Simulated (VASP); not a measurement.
# K2NaScF6 (Fm-3m) in VASP: electric field gradients with PBEsol

Aim: the electric field gradients of K2NaScF6 with PBEsol.

All numbers are computed with VASP 6.6.1; they aren't measurements. Logs are shortened: lines on timing, memory, paths and dates and some standing lists are left out, and cuts for length are marked.

### Step 1. The cell of the first run

It takes space group Fm-3m (No. 225, cubic). Conventional cell: a = 8.472 Å, b = 8.472 Å, c = 8.472 Å, α = 90.00°, β = 90.00°, γ = 90.00°. Sc (site symmetry m-3m) has 6 F at 2.00 Å within 2.7 Å. Within 3.9 Å of K (site symmetry -43m) lie 12 F at 3.00 Å and 4 Sc at 3.67 Å and 4 Na at 3.67 Å. Na (site symmetry m-3m) has 6 F at 2.23 Å within 3.0 Å. Within 2.7 Å of F (site symmetry 4mm) lie 1 Sc at 2.00 Å and 1 Na at 2.23 Å.

### Step 2. Electric field gradients, PBEsol

Contents of INCAR:

```
SYSTEM = K2NaScF6
PREC = Accurate
ENCUT = 520
EDIFF = 1E-8
ISMEAR = 0
SIGMA = 0.01
LREAL = .False.
LASPH = .True.
NELM = 60
ALGO = Normal
ISIF = 2
LWAVE = .False.
LCHARG = .False.
GGA = PS
LEFG = .True.
NBANDS = 50
```

Contents of KPOINTS:

```
regular mesh
0
Gamma
  4 4 4
  0 0 0
```

Contents of POSCAR:

```
K2NaScF6
1.0
    0.0000000000      4.2358500000      4.2358500000
    4.2358500000      0.0000000000      4.2358500000
    4.2358500000      4.2358500000      0.0000000000
Sc K Na F
1 2 1 6
Direct
    0.0000000000      0.0000000000      0.0000000000
    0.7500000000      0.7500000000      0.7500000000
    0.2500000000      0.2500000000      0.2500000000
    0.5000000000      0.5000000000      0.5000000000
    0.7635418536      0.7635418536      0.2364581464
    0.2364581464      0.2364581464      0.7635418536
    0.7635418536      0.2364581464      0.7635418536
    0.2364581464      0.7635418536      0.7635418536
    0.2364581464      0.7635418536      0.2364581464
    0.7635418536      0.2364581464      0.2364581464
```

Potentials or basis: VASP PAW PBE potentials, release 64 (Sc_sv, K_sv, Na_pv, F).

Started as:

```console
$ cat potpaw_PBE.64/Sc_sv/POTCAR potpaw_PBE.64/K_sv/POTCAR potpaw_PBE.64/Na_pv/POTCAR potpaw_PBE.64/F/POTCAR > POTCAR
$ mpirun -np 1 vasp_std > vasp.out
```

OUTCAR:

```text
SYSTEM = K2NaScF6
   PREC = Accurate
   ENCUT = 520
   EDIFF = 1E-8
   ISMEAR = 0
   LREAL = .False.
   LASPH = .True.
   NELM = 60
   ISIF = 2
   GGA = PS

 ion  position               nearest neighbor table
   1  0.000  0.000  0.000-   5 2.00   6 2.00   7 2.00   8 2.00   9 2.00  10 2.00
   2  0.750  0.750  0.750-
   3  0.250  0.250  0.250-
   4  0.500  0.500  0.500-   5 2.23   6 2.23   7 2.23   8 2.23   9 2.23  10 2.23
   5  0.764  0.764  0.236-   1 2.00   4 2.23
   6  0.236  0.236  0.764-   1 2.00   4 2.23
   7  0.764  0.236  0.764-   1 2.00   4 2.23
   8  0.236  0.764  0.764-   1 2.00   4 2.23
   9  0.236  0.764  0.236-   1 2.00   4 2.23
  10  0.764  0.236  0.236-   1 2.00   4 2.23

  LATTYP: Found a face centered cubic cell.
 ALAT       =     8.4717000000

  Lattice vectors:

 A1 = (   0.0000000000,   4.2358500000,   4.2358500000)
 A2 = (   4.2358500000,   0.0000000000,   4.2358500000)
 A3 = (   4.2358500000,   4.2358500000,   0.0000000000)

Analysis of symmetry for initial positions (statically):
=====================================================================
 Subroutine PRICEL returns:
 Original cell was already a primitive cell.

 Routine SETGRP: Setting up the symmetry group for a
 face centered cubic supercell.

 Subroutine GETGRP returns: Found 48 space group operations
 (whereof 48 operations were pure point group operations)
 out of a pool of 48 trial point group operations.

The static configuration has the point symmetry O_h .

Analysis of symmetry for dynamics (positions and initial velocities):
=====================================================================
 Subroutine PRICEL returns:
 Original cell was already a primitive cell.

 Routine SETGRP: Setting up the symmetry group for a
 face centered cubic supercell.

 Subroutine GETGRP returns: Found 48 space group operations
 (whereof 48 operations were pure point group operations)
 out of a pool of 48 trial point group operations.

The dynamic configuration has the point symmetry O_h .

 Subroutine INISYM returns: Found 48 space group operations
 (whereof 48 operations are pure point group operations),
 and found     1 'primitive' translations

----------------------------------------------------------------------------------------

                                     Primitive cell

  volume of cell :     152.0028

  direct lattice vectors                    reciprocal lattice vectors
     0.000000000  4.235850000  4.235850000    -0.118040063  0.118040063  0.118040063
     4.235850000  0.000000000  4.235850000     0.118040063 -0.118040063  0.118040063
     4.235850000  4.235850000  0.000000000     0.118040063  0.118040063 -0.118040063

  length of vectors
     5.990396518  5.990396518  5.990396518     0.204451386  0.204451386  0.204451386

  position of ions in fractional coordinates (direct lattice)
     0.000000000  0.000000000  0.000000000
     0.750000000  0.750000000  0.750000000
     0.250000000  0.250000000  0.250000000
     0.500000000  0.500000000  0.500000000
     0.763541854  0.763541854  0.236458146
     0.236458146  0.236458146  0.763541854
     0.763541854  0.236458146  0.763541854
     0.236458146  0.763541854  0.763541854
     0.236458146  0.763541854  0.236458146
     0.763541854  0.236458146  0.236458146

  ion indices of the primitive-cell ions
   primitive index   ion index
                 1           1
                 2           2
                 3           3
                 4           4
                 5           5
                 6           6
                 7           7
                 8           8
                 9           9
                10          10

----------------------------------------------------------------------------------------
[... 65 lines left out ...]
   NUPDOWN=      -1.0000    fix difference up-down
   EMIN   =  10.00;   EMAX   =-10.00  energy-range for DOS
   EFERMI =   0.00;   METHOD = LEGACY
   ISMEAR =     0;   SIGMA  =   0.01  broadening in eV -4-tet -1-fermi 0-gaus
   EFERMI_NEDOS =   21; number of points for ismear=-14 and -15
   IALGO  =     38    algorithm
   IMIX   =      4    mixing-type and parameters
     AMIX     =   0.40;   BMIX     =  1.00
     AMIX_MAG =   1.60;   BMIX_MAG =  1.00
  volume/ion in A,a.u.               =      15.20       102.58
  Fermi-wavevector in a.u.,A,eV,Ry     =   1.310657  2.476783 23.372392  1.717822
  Thomas-Fermi vector in A             =   2.441172
   LORBIT       =      0    0 simple, 1 ext, 2 COOP (PROOUT), +10 PAW based schemes
   GGA     = PS    functional components
   LHFCALC =     F    Hartree Fock is set to
   AEXX    =    0.0000 exact exchange contribution
   IVDW    =     0    specifies the selected vdW correction
   LEPSILON=     F    determine dielectric tensor
   LRPA    =     F    only Hartree local field effects (RPA)
 non-spin polarized calculation
 Gauss-broadening in eV      SIGMA  =   0.01
  energy-cutoff  :      520.00
  volume of cell :      152.00
 maximum number of plane-waves:      4128
 NGX is ok and might be reduce to    48
   NGX = 23   NGY = 23   NGZ = 23

 number of electron      78.0000005 magnetization

 Free energy of the ion-electron system (eV)
  ---------------------------------------------------
  ext. energy  EPLUGINS =         0.00000000
  ---------------------------------------------------
  free energy    TOTEN  =       -55.07376681 eV

  energy without entropy =      -55.07376681  energy(sigma->0) =      -55.07376681

 E-fermi :  -2.4198     XC(G=0):  -9.1922

 val. band max:       -2.5390372641   @ k =   0.0000   0.0000   0.0000
 cond. band min:       4.3087989329   @ k =   0.0000   0.0000   0.0000
 fundamental gap:      6.8478361970
 Fermi energy:        -2.4197774197

 k-point     1 :       0.0000    0.0000    0.0000
  band No.  band energies     occupation
      1     -47.8256      2.00000
      2     -28.4593      2.00000
      3     -28.4359      2.00000
      4     -26.9106      2.00000
      5     -26.9106      2.00000
      6     -26.9106      2.00000
[... 413 lines left out ...]
     49       8.4334      0.00000
     50       8.4334      0.00000

------------------------ aborting loop because EDIFF is reached ----------------------------------------

  FORCE on cell =-STRESS in cart. coord.  units (eV):
  Direction    XX          YY          ZZ          XY          YZ          ZX
  --------------------------------------------------------------------------------------
  -------------------------------------------------------------------------------------
  Total        0.0459944      0.0459944      0.0459944      0.0000000     -0.0000000      0.0000000
  in kB        0.4848017      0.4848017      0.4848017      0.0000000     -0.0000000      0.0000000
  external PRESSURE =       0.4848017 kB  Pullay stress =       0.0000000 kB

 VOLUME and BASIS-vectors are now :
 -----------------------------------------------------------------------------
  energy-cutoff  :      520.00
  volume of cell :      152.00
      direct lattice vectors                 reciprocal lattice vectors
     0.000000000  4.235850000  4.235850000    -0.118040063  0.118040063  0.118040063
     4.235850000  0.000000000  4.235850000     0.118040063 -0.118040063  0.118040063
     4.235850000  4.235850000  0.000000000     0.118040063  0.118040063 -0.118040063

 POSITION                                       TOTAL-FORCE (eV/Angst)
 -----------------------------------------------------------------------------------
      0.00000      0.00000      0.00000         0.000000      0.000000      0.000000
      6.35378      6.35378      6.35378        -0.000000     -0.000000     -0.000000
      2.11793      2.11793      2.11793        -0.000000     -0.000000     -0.000000
      4.23585      4.23585      4.23585         0.000000      0.000000      0.000000
      4.23585      4.23585      6.46850         0.000000      0.000000     -0.082286
      4.23585      4.23585      2.00320         0.000000      0.000000      0.082286
      4.23585      6.46850      4.23585         0.000000     -0.082286      0.000000
      6.46850      4.23585      4.23585        -0.082286      0.000000      0.000000
      4.23585      2.00320      4.23585         0.000000      0.082286      0.000000
      2.00320      4.23585      4.23585         0.082286      0.000000      0.000000
 -----------------------------------------------------------------------------------
    total drift:                               -0.000000     -0.000000     -0.000000

  FREE ENERGIE OF THE ION-ELECTRON SYSTEM (eV)
  ---------------------------------------------------
  free  energy   TOTEN  =       -55.0737668102 eV

  energy  without entropy=      -55.0737668102  energy(sigma->0) =      -55.07376681

 Electric field gradients (V/A^2)
---------------------------------------------------------------------
 ion       V_xx      V_yy      V_zz      V_xy      V_xz      V_yz
---------------------------------------------------------------------
   1      -0.000    -0.000    -0.000    -0.001    -0.001    -0.001
   2      -0.000     0.000    -0.000     0.001     0.001     0.001
   3      -0.000    -0.000    -0.000     0.001     0.001     0.001
   4       0.000     0.000    -0.000     0.003     0.003     0.003
   5      -7.435    -7.435    14.871    -0.002    -0.001    -0.001
   6      -7.435    -7.435    14.871    -0.002    -0.001    -0.001
   7      -7.435    14.871    -7.435    -0.001    -0.002    -0.001
   8      14.871    -7.435    -7.435    -0.001    -0.001    -0.002
   9      -7.435    14.871    -7.435    -0.001    -0.002    -0.001
  10      14.871    -7.435    -7.435    -0.001    -0.001    -0.002
---------------------------------------------------------------------

 Electric field gradients after diagonalization (V/A^2)
 (convention: |V_zz| > |V_xx| > |V_yy|)
----------------------------------------------------------------------
 ion       V_xx      V_yy      V_zz     asymmetry (V_yy - V_xx)/ V_zz
----------------------------------------------------------------------
   1       0.001     0.001    -0.002       0.000
   2      -0.001    -0.001     0.002       0.000
   3      -0.001    -0.001     0.002       0.000
   4      -0.003    -0.003     0.006       0.000
   5      -7.437    -7.434    14.871       0.000
   6      -7.437    -7.434    14.871       0.000
   7      -7.437    -7.434    14.871       0.000
   8      -7.437    -7.434    14.871       0.000
   9      -7.437    -7.434    14.871       0.000
  10      -7.437    -7.434    14.871       0.000
----------------------------------------------------------------------

           NMR quadrupolar parameters

 Cq : quadrupolar parameter    Cq=e*Q*V_zz/h
 eta: asymmetry parameters     (V_yy - V_xx)/ V_zz
 Q  : nuclear electric quadrupole moment in mb (millibarn)
----------------------------------------------------------------------
 ion       Cq(MHz)       eta       Q (mb)
----------------------------------------------------------------------
   1      -0.000       0.000       1.000
   2       0.000       0.000       1.000
   3       0.000       0.000       1.000
   4       0.000       0.000       1.000
   5       0.036       0.000       1.000
   6       0.036       0.000       1.000
   7       0.036       0.000       1.000
   8       0.036       0.000       1.000
   9       0.036       0.000       1.000
  10       0.036       0.000       1.000
----------------------------------------------------------------------
```

It took 4.3 min on 1 thread of AMD EPYC 7R43 (Zen 3), shared host; peak memory 0.3 GiB.

What came out:

| Property | Result |
| --- | --- |
| Free energy | -55.0738 eV |
| Pressure | 0.0 GPa |
| Largest force | 0.082 eV/Å |
| Band gap on the k mesh | 6.85 eV |
| Largest electric field gradient by atom | Sc -0.0; K +0.0; Na +0.0; F +14.9 V/Å² |

Forces in eV/Å, atoms in the order of the input:
```
Sc   0.000  0.000  0.000
K    0.000  0.000  0.000
K    0.000  0.000  0.000
Na   0.000  0.000  0.000
F    0.000  0.000 -0.082
F    0.000  0.000  0.082
F    0.000 -0.082  0.000
F   -0.082  0.000  0.000
F    0.000  0.082  0.000
F    0.082  0.000  0.000
```

Levels at points of the mesh, in eV from the valence-band top:
```
           k point  band 35  band 36  band 37  band 38  band 39  band 40  band 41  band 42  band 43  band 44
(0.00, 0.00, 0.00)    -0.24    -0.24     0.00     0.00     0.00     6.85     7.22     7.22     7.22     9.41
(0.50, 0.00, 0.00)    -0.32    -0.32    -0.24    -0.24    -0.16     7.30     7.31     7.31     8.92     9.00
(0.50, 0.50, 0.00)    -0.46    -0.46    -0.35    -0.35    -0.01     7.28     7.38     7.38     8.84     9.10
```

Electric field gradients, principal values (V/Å²):
```csv
atom,least,middle,greatest (by size)
1 Sc,0.001,0.001,-0.002
2 K,-0.001,-0.001,0.002
3 K,-0.001,-0.001,0.002
4 Na,-0.003,-0.003,0.006
5 F,-7.434,-7.437,14.871
6 F,-7.434,-7.437,14.871
7 F,-7.434,-7.437,14.871
8 F,-7.434,-7.437,14.871
9 F,-7.434,-7.437,14.871
10 F,-7.434,-7.437,14.871
```

Caveat: without QUAD_EFG the Cq values of the log hold for a quadrupole moment of 1 mb, not for the nuclei; the PAW data sets were made with another functional, which shifts forces and pressure a little.
